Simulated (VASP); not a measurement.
A run of VASP 6.6.1 is set up as follows.

The input POSCAR:

```
TcB
1.0
    2.8803887095      0.0000000000      0.0000000000
   -1.4401943547      2.4944897952      0.0000000000
    0.0000000000      0.0000000000      2.9455520000
Tc B
1 1
Direct
    0.0000000000      0.0000000000      0.0000000000
    0.3333333333      0.6666666667      0.5000000000
```

INCAR.step1

```
PREC = Accurate ; ENCUT = 600
EDIFF = 1E-8 ; ISMEAR = 0
SIGMA = 0.05 ; LREAL = False
LASPH = True ; NELM = 80
ALGO = Normal ; ISIF = 3
LWAVE = False ; LCHARG = False
METAGGA = R2SCAN ; LMIXTAU = True
IBRION = 2 ; NSW = 40
EDIFFG = -0.002
```

INCAR.step2

```
PREC = Accurate ; ENCUT = 600
EDIFF = 1E-8 ; ISMEAR = 0
SIGMA = 0.05 ; LREAL = False
LASPH = True ; NELM = 80
ALGO = Normal ; ISIF = 2
LWAVE = False ; LCHARG = False
METAGGA = R2SCAN ; LMIXTAU = True
IBRION = 6 ; NFREE = 2
POTIM = 0.015 ; NSW = 1
```

KPOINTS

```
regular mesh
0
Gamma
  8 8 7
```

Potentials or basis: VASP PAW PBE potentials, release 64 (Tc_pv, B).

The run is started by

```bash
$ cat potpaw_PBE.64/Tc_pv/POTCAR potpaw_PBE.64/B/POTCAR > POTCAR
$ cp INCAR.step1 INCAR
$ mpirun -np 1 vasp_std > vasp.out
$ cp CONTCAR POSCAR
$ cp INCAR.step2 INCAR
$ mpirun -np 1 vasp_std > vasp.out
```

(1) What does it give for the highest phonon frequency at Γ, LO-TO splitting left out?

(2) Predict the space group after relaxing (to 0.05 Å).

Results:

(1) 581 cm⁻¹.

(2) P-6m2 (No. 187).

Time and hardware: the r2SCAN phonon run behind this took 10 min of wall time on one MPI rank of Intel Xeon Platinum 8375C (Ice Lake). The host was shared with other jobs, which can slow a run.
